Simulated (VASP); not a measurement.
# HgPbSe2: structure and properties in VASP, part 4 of 7

Aim: relax HgPbSe2, then compute properties on the relaxed cell. The cell is invented: it takes the structure of a Materials Project entry for CdHgSe2 (space group 115 there), with some of its atoms replaced by other elements, volume scaled by an estimate. It may not be a known or stable phase.

VASP 6.6.1, plane waves and PAW; the level of theory is named at each step.

So far, gap on the k-mesh (eV): step 2 (rough relaxation of the start cell) 0.860; step 3 (relaxing cell and atoms (MS2)) 0.429; step 4 (single point with fields (MS2)) 0.429.

### 5. Bands along the symmetry lines (MS2)

Level of this step: MS2; plane waves and PAW (Pb_d, Hg, Se); invented cell (VASP).

Levels along the symmetry lines show where the bands peak and cross; KPOINTS_OPT computes them in the converged potential.

INCAR

```
SYSTEM = HgPbSe2
PREC = Accurate
ENCUT = 400
EDIFF = 1E-06
NELM = 100
ISMEAR = 0
SIGMA = 0.05
LREAL = .FALSE.
ALGO = Normal
METAGGA = MS2
LASPH = .TRUE.
NBANDS = 33
LORBIT = 11
LWAVE = .FALSE.
LCHARG = .FALSE.
KPAR = 2
```

POSCAR

```
HgPbSe2
1.0
    4.5550684959      0.0000000000      0.0000000000
    0.0000000000      4.5550684959      0.0000000000
    0.0000000000      0.0000000000      6.5951362489
Pb Hg Se
1 1 2
Direct
    0.5000000000      0.5000000000      0.5000000000
    0.0000000000      0.0000000000      0.0000000000
    0.5000000000      0.0000000000      0.2163099030
    0.0000000000      0.5000000000      0.7836900970
```

KPOINTS

```
Automatic mesh
0
Gamma
5 5 4
0 0 0
```

KPOINTS_OPT

```
Line mode
16
Line-mode
Reciprocal
  0.00000000   0.00000000   0.00000000 GAMMA
  0.00000000   0.50000000   0.00000000 X

  0.00000000   0.50000000   0.00000000 X
  0.50000000   0.50000000   0.00000000 M

  0.50000000   0.50000000   0.00000000 M
  0.00000000   0.00000000   0.00000000 GAMMA

  0.00000000   0.00000000   0.00000000 GAMMA
  0.00000000   0.00000000   0.50000000 Z

  0.00000000   0.00000000   0.50000000 Z
  0.00000000   0.50000000   0.50000000 R

  0.00000000   0.50000000   0.50000000 R
  0.50000000   0.50000000   0.50000000 A

  0.50000000   0.50000000   0.50000000 A
  0.00000000   0.00000000   0.50000000 Z

  0.00000000   0.50000000   0.00000000 X
  0.00000000   0.50000000   0.50000000 R

  0.50000000   0.50000000   0.00000000 M
  0.50000000   0.50000000   0.50000000 A
```

PAW data sets: Pb_d, Hg and Se (PBE family, release 64).

Started as:

```console
$ mpirun -np 2 vasp_std
```

What it wrote:

```text
[... set-up lines as in an earlier step ...]
 entering main loop
       N       E                     dE             d eps       ncg     rms          rms(c)
DAV:   1     0.314302334786E+03    0.31430E+03   -0.13671E+04  1188   0.844E+02
DAV:   2     0.222733222593E+02   -0.29203E+03   -0.27316E+03  1295   0.255E+02
DAV:   3    -0.174169245596E+01   -0.24015E+02   -0.23620E+02  1484   0.857E+01
DAV:   4    -0.238360039937E+01   -0.64191E+00   -0.64102E+00  1376   0.158E+01
DAV:   5    -0.240421092200E+01   -0.20611E-01   -0.20609E-01  1704   0.279E+00    0.172E+01
DAV:   6     0.254130227944E+02    0.27817E+02   -0.51675E+01  1365   0.852E+01    0.122E+01
DAV:   7     0.256718583900E+02    0.25884E+00   -0.18862E+00  1448   0.117E+01    0.460E+00
DAV:   8     0.257668064200E+02    0.94948E-01   -0.33704E-01  1443   0.528E+00    0.151E+00
DAV:   9     0.257706097674E+02    0.38033E-02   -0.68379E-02  1446   0.199E+00    0.404E-01
DAV:  10     0.257685919313E+02   -0.20178E-02   -0.53501E-03  1303   0.418E-01    0.189E-01
DAV:  11     0.257684501140E+02   -0.14182E-03   -0.99470E-04  1446   0.240E-01    0.734E-02
DAV:  12     0.257683401024E+02   -0.11001E-03   -0.26965E-04  1492   0.127E-01    0.281E-02
DAV:  13     0.257683165380E+02   -0.23564E-04   -0.88648E-05  1418   0.604E-02    0.853E-03
DAV:  14     0.257683126191E+02   -0.39189E-05   -0.63412E-06  1414   0.190E-02    0.332E-03
DAV:  15     0.257683104292E+02   -0.21899E-05   -0.12702E-06  1232   0.635E-03    0.115E-03
DAV:  16     0.257683101995E+02   -0.22976E-06   -0.76689E-08   738   0.208E-03
   1 F= 0.25768310E+02 E0= 0.25768310E+02  d E =-.120242E-10
 Start KPOINTS_OPT (optional k-point list driver)
k-point batch [1-18\144]
       N       E                     dE             ncg
DAV:   1     0.107657411801E+04   -0.64253E+04     1188
DAV:   2    -0.412650058672E+04   -0.52031E+04     1289
DAV:   3    -0.456827808643E+04   -0.44178E+03     1459
DAV:   4    -0.458016466154E+04   -0.11887E+02     1336
DAV:   5    -0.458048588364E+04   -0.32122E+00     1646
DAV:   6    -0.458049681067E+04   -0.10927E-01     1438
DAV:   7    -0.458049737073E+04   -0.56006E-03     1822
DAV:   8    -0.458049737494E+04   -0.42128E-05     1108
DAV:   9    -0.458049737510E+04   -0.15408E-06     1039
[...]
k-point batch [127-144\144]
       N       E                     dE             ncg
DAV:   1     0.855121006221E+03   -0.17527E+05     1188
DAV:   2    -0.425508848504E+04   -0.51102E+04     1247
DAV:   3    -0.467352279141E+04   -0.41843E+03     1518
DAV:   4    -0.468417809846E+04   -0.10655E+02     1415
DAV:   5    -0.468448272043E+04   -0.30462E+00     1724
DAV:   6    -0.468448908211E+04   -0.63617E-02     1440
DAV:   7    -0.468448937683E+04   -0.29471E-03     1793
DAV:   8    -0.468448937858E+04   -0.17546E-05     1141
DAV:   9    -0.468448937866E+04   -0.77684E-07     1018
```

Wall time 4.8 min (2 MPI ranks of AMD EPYC 9R45, shared host); peak memory 0.44 GiB.

Parts of OUTCAR (step 5):

```text
   k-points           NKPTS =     18   k-points in BZ     NKDIM =     18   number of bands    NBANDS=     33

   NELECT =      38.0000    total number of electrons

 E-fermi :   2.1683

 k-point     1 :       0.0000    0.0000    0.0000
  band No.  band energies     occupation
    ...
     15      -0.7213      2.00000
     16      -0.7213      2.00000
     17       0.8464      2.00000
     18       1.0783      2.00000
     19       1.0783      2.00000
     20       3.2368      0.00000
     21       3.5996      0.00000
     22       4.9208      0.00000
     23       4.9208      0.00000
     24       5.8849      0.00000
    ...

  Total       -0.0185984     -0.0185984     -0.0000775      0.0000000      0.0000000      0.0000000
  in kB       -0.2177576     -0.2177576     -0.0009078      0.0000000      0.0000000      0.0000000
  external PRESSURE =      -0.1454743 kB  Pullay stress =       0.0000000 kB

 POSITION                                       TOTAL-FORCE (eV/Angst)
 -----------------------------------------------------------------------------------
      2.27753      2.27753      3.29757         0.000000      0.000000      0.000000
      0.00000      0.00000      0.00000        -0.000000     -0.000000      0.000000
      2.27753      0.00000      1.42659         0.000000     -0.000000      0.001988
      0.00000      2.27753      5.16854         0.000000     -0.000000     -0.001988
 -----------------------------------------------------------------------------------
    total drift:                                0.000000      0.000000      0.000000

  FREE ENERGIE OF THE ION-ELECTRON SYSTEM (eV)
  ---------------------------------------------------
  free  energy   TOTEN  =        25.7683101995 eV

  energy  without entropy=       25.7683101995  energy(sigma->0) =       25.76831020

[... 13 parts as in an earlier step ...]

[... 3 further parts left out ...]
```

Spin-orbit coupling is off here; with elements this heavy it splits and shifts levels by tenths of an eV or more.

Numbers from this step:

```
bands                             : 33
Fermi energy                      : 2.168 eV
pressure                          : -0.01455 GPa
least gap on mesh and path        : 0.2996 eV
least direct gap on mesh and path : 0.8783 eV
valence top at k                  : 0.06667, 0.06667, 0.5
conduction bottom at k            : 0, 0.5, 0.5
```

Electronic bands along the path, in eV, zero at the valence-band top; v1 is the highest filled band, c1 the lowest empty one:

```
          point     v4     v3     v2     v1    c1    c2    c3    c4
              Γ  -2.68  -1.11  -0.88  -0.88  1.28  1.64  2.96  2.96
0.47 of the way  -2.42  -1.63  -1.02  -0.62  1.61  2.22  3.10  3.13
              X  -2.57  -1.92  -1.40  -0.31  1.79  2.97  2.97  3.36
0.47 of the way  -2.59  -2.54  -2.11  -0.22  2.09  2.12  2.65  4.03
              M  -2.80  -2.80  -2.22  -0.58  1.31  1.31  2.49  5.37
0.47 of the way  -2.97  -2.11  -1.86  -0.20  1.67  2.71  2.87  3.70
              Γ  -2.68  -1.11  -0.88  -0.88  1.28  1.64  2.96  2.96
0.47 of the way  -2.54  -1.14  -1.14  -0.63  1.18  1.77  3.24  3.24
              Z  -2.27  -1.54  -1.54   0.00  0.87  2.05  3.00  3.62
0.53 of the way  -2.08  -1.99  -1.45  -0.49  0.83  2.82  3.39  3.58
              R  -1.92  -1.68  -1.48  -1.37  0.30  3.19  3.56  3.72
0.53 of the way  -2.80  -2.46  -1.86  -0.47  1.76  2.64  3.76  4.58
              A  -3.06  -3.06  -2.50  -0.05  2.59  2.59  3.43  4.84
0.47 of the way  -2.81  -1.94  -1.69  -0.40  1.55  2.99  3.35  4.08
              Z  -2.27  -1.54  -1.54   0.00  0.87  2.05  3.00  3.62
      jump to X  -2.57  -1.92  -1.40  -0.31  1.79  2.97  2.97  3.36
0.47 of the way  -2.14  -1.92  -1.38  -0.78  1.11  3.24  3.28  3.38
              R  -1.92  -1.68  -1.48  -1.37  0.30  3.19  3.56  3.72
      jump to M  -2.80  -2.80  -2.22  -0.58  1.31  1.31  2.49  5.37
0.47 of the way  -2.92  -2.92  -2.35  -0.35  1.78  1.78  2.86  5.15
              A  -3.06  -3.06  -2.50  -0.05  2.59  2.59  3.43  4.84
```

Of the projections kept (Pb, Hg, Se), the largest for each band there; the rest of the weight can lie on other orbitals:

```csv
point,v4,v3,v2,v1,c1,c2,c3,c4
Γ,Se 0.76,Se 0.71,Se 0.77,Se 0.77,Se 0.48,Pb 0.61,Pb 0.72,Pb 0.72
X,Se 0.55,Se 0.77,Se 0.71,Se 0.74,Hg 0.54,Pb 0.66,Se 0.53,Pb 0.76
M,Se 0.73,Se 0.73,Se 0.71,Se 0.67,Pb 0.57,Pb 0.57,Hg 0.55,Pb 0.59
Γ,Se 0.76,Se 0.71,Se 0.77,Se 0.77,Se 0.48,Pb 0.61,Pb 0.72,Pb 0.72
Z,Se 0.82,Se 0.64,Se 0.64,Se 0.73,Se 0.42,Hg 0.38,Hg 0.64,Pb 0.64
R,Se 0.78,Se 0.68,Se 0.67,Se 0.71,Hg 0.53,Pb 0.74,Pb 0.63,Se 0.46
```

The path lowers the gap by 0.13 eV against the mesh alone, so a band edge lies off the mesh.

### 6. Density of states (MS2)

Here the states are counted by energy and projected on the atoms. The mesh is finer than in the run before.

Edit INCAR of step 5 so:

```diff
@@ -5,3 +5,3 @@
 NELM = 100
-ISMEAR = 0
+ISMEAR = -5
 SIGMA = 0.05
@@ -16 +16,2 @@
 KPAR = 2
+NEDOS = 2001
```

POSCAR is that of step 5.

KPOINTS

```
Automatic mesh
0
Gamma
7 7 5
0 0 0
```

Started as:

```console
$ mpirun -np 2 vasp_std
```

What it wrote:

```text
[... set-up lines as in an earlier step ...]
 entering main loop
       N       E                     dE             d eps       ncg     rms          rms(c)
DAV:   1     0.314697039125E+03    0.31470E+03   -0.13708E+04  1980   0.850E+02
DAV:   2     0.219236656124E+02   -0.29277E+03   -0.27471E+03  2160   0.257E+02
DAV:   3    -0.177794781478E+01   -0.23702E+02   -0.23396E+02  2500   0.857E+01
DAV:   4    -0.238771017572E+01   -0.60976E+00   -0.60911E+00  2303   0.156E+01
DAV:   5    -0.240780708503E+01   -0.20097E-01   -0.20095E-01  2798   0.280E+00    0.172E+01
DAV:   6     0.254080517314E+02    0.27816E+02   -0.51673E+01  2270   0.852E+01    0.122E+01
DAV:   7     0.256673885817E+02    0.25934E+00   -0.18856E+00  2469   0.117E+01    0.459E+00
DAV:   8     0.257621557766E+02    0.94767E-01   -0.33624E-01  2394   0.528E+00    0.151E+00
DAV:   9     0.257659597849E+02    0.38040E-02   -0.68883E-02  2461   0.200E+00    0.401E-01
DAV:  10     0.257639737858E+02   -0.19860E-02   -0.52774E-03  2195   0.411E-01    0.188E-01
DAV:  11     0.257638324916E+02   -0.14129E-03   -0.98101E-04  2453   0.237E-01    0.739E-02
DAV:  12     0.257637243477E+02   -0.10814E-03   -0.27777E-04  2423   0.130E-01    0.284E-02
DAV:  13     0.257637008836E+02   -0.23464E-04   -0.92534E-05  2277   0.617E-02    0.837E-03
DAV:  14     0.257636969447E+02   -0.39389E-05   -0.61266E-06  2396   0.183E-02    0.330E-03
DAV:  15     0.257636947219E+02   -0.22228E-05   -0.12512E-06  1991   0.636E-03    0.112E-03
DAV:  16     0.257636944725E+02   -0.24946E-06   -0.78083E-08  1206   0.209E-03
   1 F= 0.25763694E+02 E0= 0.25763694E+02  d E =0.000000E+00
```

Wall time 1.7 min (2 MPI ranks); peak memory 0.46 GiB; 3.4 min of CPU time.

From OUTCAR (step 6):

```text
   k-points           NKPTS =     30   k-points in BZ     NKDIM =     30   number of bands    NBANDS=     33

   NELECT =      38.0000    total number of electrons

 E-fermi :   1.8287

 k-point     1 :       0.0000    0.0000    0.0000
  band No.  band energies     occupation
    ...
     15      -0.7226      2.00000
     16      -0.7226      2.00000
     17       0.8447      2.00000
     18       1.0770      2.00000
     19       1.0770      2.00000
     20       3.2354      0.00000
     21       3.5989      0.00000
     22       4.9204      0.00000
     23       4.9204      0.00000
     24       5.8840      0.00000
    ...

  Total       -0.0431686     -0.0431686      0.0150049      0.0000000      0.0000000      0.0000000
  in kB       -0.5054344     -0.5054344      0.1756831      0.0000000      0.0000000      0.0000000
  external PRESSURE =      -0.2783952 kB  Pullay stress =       0.0000000 kB

 POSITION                                       TOTAL-FORCE (eV/Angst)
 -----------------------------------------------------------------------------------
      2.27753      2.27753      3.29757        -0.000000      0.000000      0.000000
      0.00000      0.00000      0.00000        -0.000000     -0.000000      0.000000
      2.27753      0.00000      1.42659         0.000000     -0.000000      0.005071
      0.00000      2.27753      5.16854        -0.000000     -0.000000     -0.005071
 -----------------------------------------------------------------------------------
    total drift:                                0.000000      0.000000      0.000000

  FREE ENERGIE OF THE ION-ELECTRON SYSTEM (eV)
  ---------------------------------------------------
  free  energy   TOTEN  =        25.7636944725 eV

  energy  without entropy=       25.7636944725  energy(sigma->0) =       25.76369447

[... 6 parts as in an earlier step ...]

[... 10 further parts left out ...]
```

Numbers from this step:

```
irreducible k-points           : 30
free energy (TOTEN)            : 25.76 eV
Fermi energy                   : 1.829 eV
pressure                       : -0.02784 GPa
valence top at k               : 0, 0, 0.4
conduction bottom at k         : 0.4286, 0, 0.4
least direct gap at k          : 0, 0, 0.4
gap on the k-mesh              : 0.653 eV
least direct gap on the k-mesh : 1.085 eV
```

The density of states has structure finer than the step of the table below, so its rows give means over 0.5 eV, whole bins alone (the curve runs from -5.76 to 6.69 eV). Peaks (eV: height): total -3.07: 7.12, -2.69: 5.95, -2.15: 5.20, -1.29: 4.65, -0.25: 6.39, 3.63: 4.63, 5.98: 5.31; Hg d -5.22: 0.157, -5.05: 0.254, -3.07: 0.241, -2.69: 0.208, -1.29: 0.430, -0.25: 0.206, 5.98: 0.108; Pb s -0.25: 0.722.

States under -5.8 eV and over 6.7 eV are left out, among them most of the Hg d (centred near -6.5 eV) states. The density of states by energy, zero at the valence-band top; means over each step; values in states/eV/cell:

```
energy (eV)   total     Hg d     Pb s
       -5.5  0.0115   7.8e-4   4.5e-6
       -5.0    1.94    0.131  0.00541
       -4.5    1.20   0.0909   0.0133
       -4.0   0.698   0.0502   0.0166
       -3.5   0.290   0.0168   0.0136
       -3.0    3.07   0.0864   0.0197
       -2.5    4.35    0.167   0.0176
       -2.0    4.21    0.226   0.0114
       -1.5    3.44    0.276   0.0127
       -1.0    1.14   0.0953   0.0186
       -0.5    2.29   0.0870    0.217
        0.0    1.51   0.0523    0.170
        0.5  0.0150   1.0e-4   2.3e-5
        1.0   0.434  0.00365  0.00245
        1.5    1.72   0.0189   0.0206
        2.0    2.31   0.0214   0.0130
        2.5    2.08   0.0210  0.00505
        3.0    3.18   0.0308  0.00562
        3.5    3.98   0.0372  0.00397
        4.0    1.57   0.0139  0.00267
        4.5    1.09   0.0118  0.00254
        5.0    1.65   0.0269  0.00435
        5.5    2.29   0.0488  0.00452
        6.0    3.50   0.0740   0.0106
```

The gap on this mesh is 0.65 eV, over the 0.30 eV of the band run, since this mesh misses a band edge.

### 7. Volume scan with MS2

An equation of state needs energies on both sides of the minimum, all on one mesh and cutoff.

INCAR

```
SYSTEM = HgPbSe2
PREC = Accurate
ENCUT = 400
EDIFF = 1E-06
NELM = 100
ISMEAR = 0
SIGMA = 0.05
LREAL = .FALSE.
ALGO = Normal
METAGGA = MS2
LASPH = .TRUE.
NBANDS = 25
LORBIT = 11
LWAVE = .FALSE.
LCHARG = .FALSE.
KPAR = 2
ISIF = 2
```

POSCAR

```
HgPbSe2
1.0
    4.4620818228      0.0000000000      0.0000000000
    0.0000000000      4.4620818228      0.0000000000
    0.0000000000      0.0000000000      6.4605038545
Pb Hg Se
1 1 2
Direct
    0.5000000000      0.5000000000      0.5000000000
    0.0000000000      0.0000000000      0.0000000000
    0.5000000000      0.0000000000      0.2163099030
    0.0000000000      0.5000000000      0.7836900970
```

KPOINTS

```
Automatic mesh
0
Gamma
5 5 4
0 0 0
```

Started as:

```console
$ mpirun -np 2 vasp_std
```

What it wrote:

```text
[... set-up lines as in an earlier step ...]
 entering main loop
       N       E                     dE             d eps       ncg     rms          rms(c)
DAV:   1     0.311864725046E+03    0.31186E+03   -0.14309E+04   900   0.113E+03
DAV:   2     0.219824344707E+02   -0.28988E+03   -0.28082E+03   940   0.325E+02
DAV:   3    -0.314013685758E+01   -0.25123E+02   -0.24759E+02  1201   0.106E+02
DAV:   4    -0.376566921450E+01   -0.62553E+00   -0.62441E+00   975   0.197E+01
DAV:   5    -0.378462494231E+01   -0.18956E-01   -0.18949E-01  1230   0.335E+00    0.191E+01
DAV:   6     0.254703207429E+02    0.29255E+02   -0.58646E+01   930   0.117E+02    0.128E+01
DAV:   7     0.257514965469E+02    0.28118E+00   -0.23070E+00  1022   0.165E+01    0.467E+00
DAV:   8     0.258396382846E+02    0.88142E-01   -0.41284E-01  1029   0.760E+00    0.150E+00
DAV:   9     0.258425563146E+02    0.29180E-02   -0.59300E-02  1042   0.226E+00    0.555E-01
DAV:  10     0.258399688988E+02   -0.25874E-02   -0.10635E-02  1002   0.899E-01    0.198E-01
DAV:  11     0.258401318839E+02    0.16299E-03   -0.16863E-03  1043   0.394E-01    0.547E-02
DAV:  12     0.258400273717E+02   -0.10451E-03   -0.18831E-04   952   0.110E-01    0.264E-02
DAV:  13     0.258400035062E+02   -0.23865E-04   -0.50975E-05  1041   0.626E-02    0.149E-02
DAV:  14     0.258400035533E+02    0.47127E-07   -0.19162E-05  1157   0.494E-02    0.482E-03
DAV:  15     0.258400016700E+02   -0.18833E-05   -0.60114E-07   682   0.531E-03    0.150E-03
DAV:  16     0.258400015198E+02   -0.15023E-06   -0.15355E-07   514   0.435E-03
   1 F= 0.25840002E+02 E0= 0.25840002E+02  d E =-.255429E-08
```

Wall time 47 s (2 MPI ranks); peak memory 0.38 GiB; 92 s of CPU time.

From OUTCAR (step 7):

```text
   ENCUT  =  400.0 eV  29.40 Ry    5.42 a.u.   7.28  7.28 10.54*2*pi/ulx,y,z

   NELECT =      38.0000    total number of electrons

 E-fermi :   2.7413

 k-point     1 :       0.0000    0.0000    0.0000
  band No.  band energies     occupation
    ...
     15      -0.4309      2.00000
     16      -0.4309      2.00000
     17       1.3529      2.00000
     18       1.5745      2.00000
     19       1.5745      2.00000
     20       3.8445      0.00000
     21       4.0444      0.00000
     22       5.4903      0.00000
     23       5.4903      0.00000
     24       6.3744      0.00000
    ...

  Total        2.2471107      2.2471107      2.4186176      0.0000000      0.0000000      0.0000000
  in kB       27.9894004     27.9894004     30.1256437      0.0000000      0.0000000      0.0000000
  external PRESSURE =      28.7014815 kB  Pullay stress =       0.0000000 kB

 POSITION                                       TOTAL-FORCE (eV/Angst)
 -----------------------------------------------------------------------------------
      2.23104      2.23104      3.23025         0.000000      0.000000      0.000000
      0.00000      0.00000      0.00000         0.000000     -0.000000      0.000000
      2.23104      0.00000      1.39747         0.000000     -0.000000     -0.014366
      0.00000      2.23104      5.06303         0.000000     -0.000000      0.014366
 -----------------------------------------------------------------------------------
    total drift:                                0.000000      0.000000      0.000000

  FREE ENERGIE OF THE ION-ELECTRON SYSTEM (eV)
  ---------------------------------------------------
  free  energy   TOTEN  =        25.8400015198 eV

  energy  without entropy=       25.8400015223  energy(sigma->0) =       25.84000152

[... 4 parts as in an earlier step ...]

[... 12 further parts left out ...]
```

The scan keeps the cell's shape and the fractional positions fixed.

This step gave:

```yaml
bands: 25
irreducible_k_points: 18
free_energy_toten: 25.84 eV
fermi_energy: 2.741 eV
pressure: 2.870 GPa
valence_top_at_k: 0, 0, 0.5
conduction_bottom_at_k: 0.4, 0, 0.5
least_direct_gap_at_k: 0, 0, 0.5
gap_on_the_k_mesh: 0.3604 eV
least_direct_gap_on_the_k_mesh: 0.8778 eV
```

The pressure here is 2.87 GPa.

(Continued in part 5 of 7.)

[Lines on the potential files, build, host, timing and source positions are cut from VASP's logs without a mark.]

[Logs are printed without paths, hosts, clocks, repeated set-up lines and the standing remarks that a program may print on its own settings, such as how far it seeks lower states.]

[Hosts, paths, dates, database ids (printed as entryN), source tags and the programs' standing remarks are cut or masked in the printed files.]

[A measured line is paired with the nearest computed mode of its activity, which favours agreement.]

[In band tables of VASP the shares of atoms and orbitals are scaled to a sum of 1 inside the atoms' spheres.]
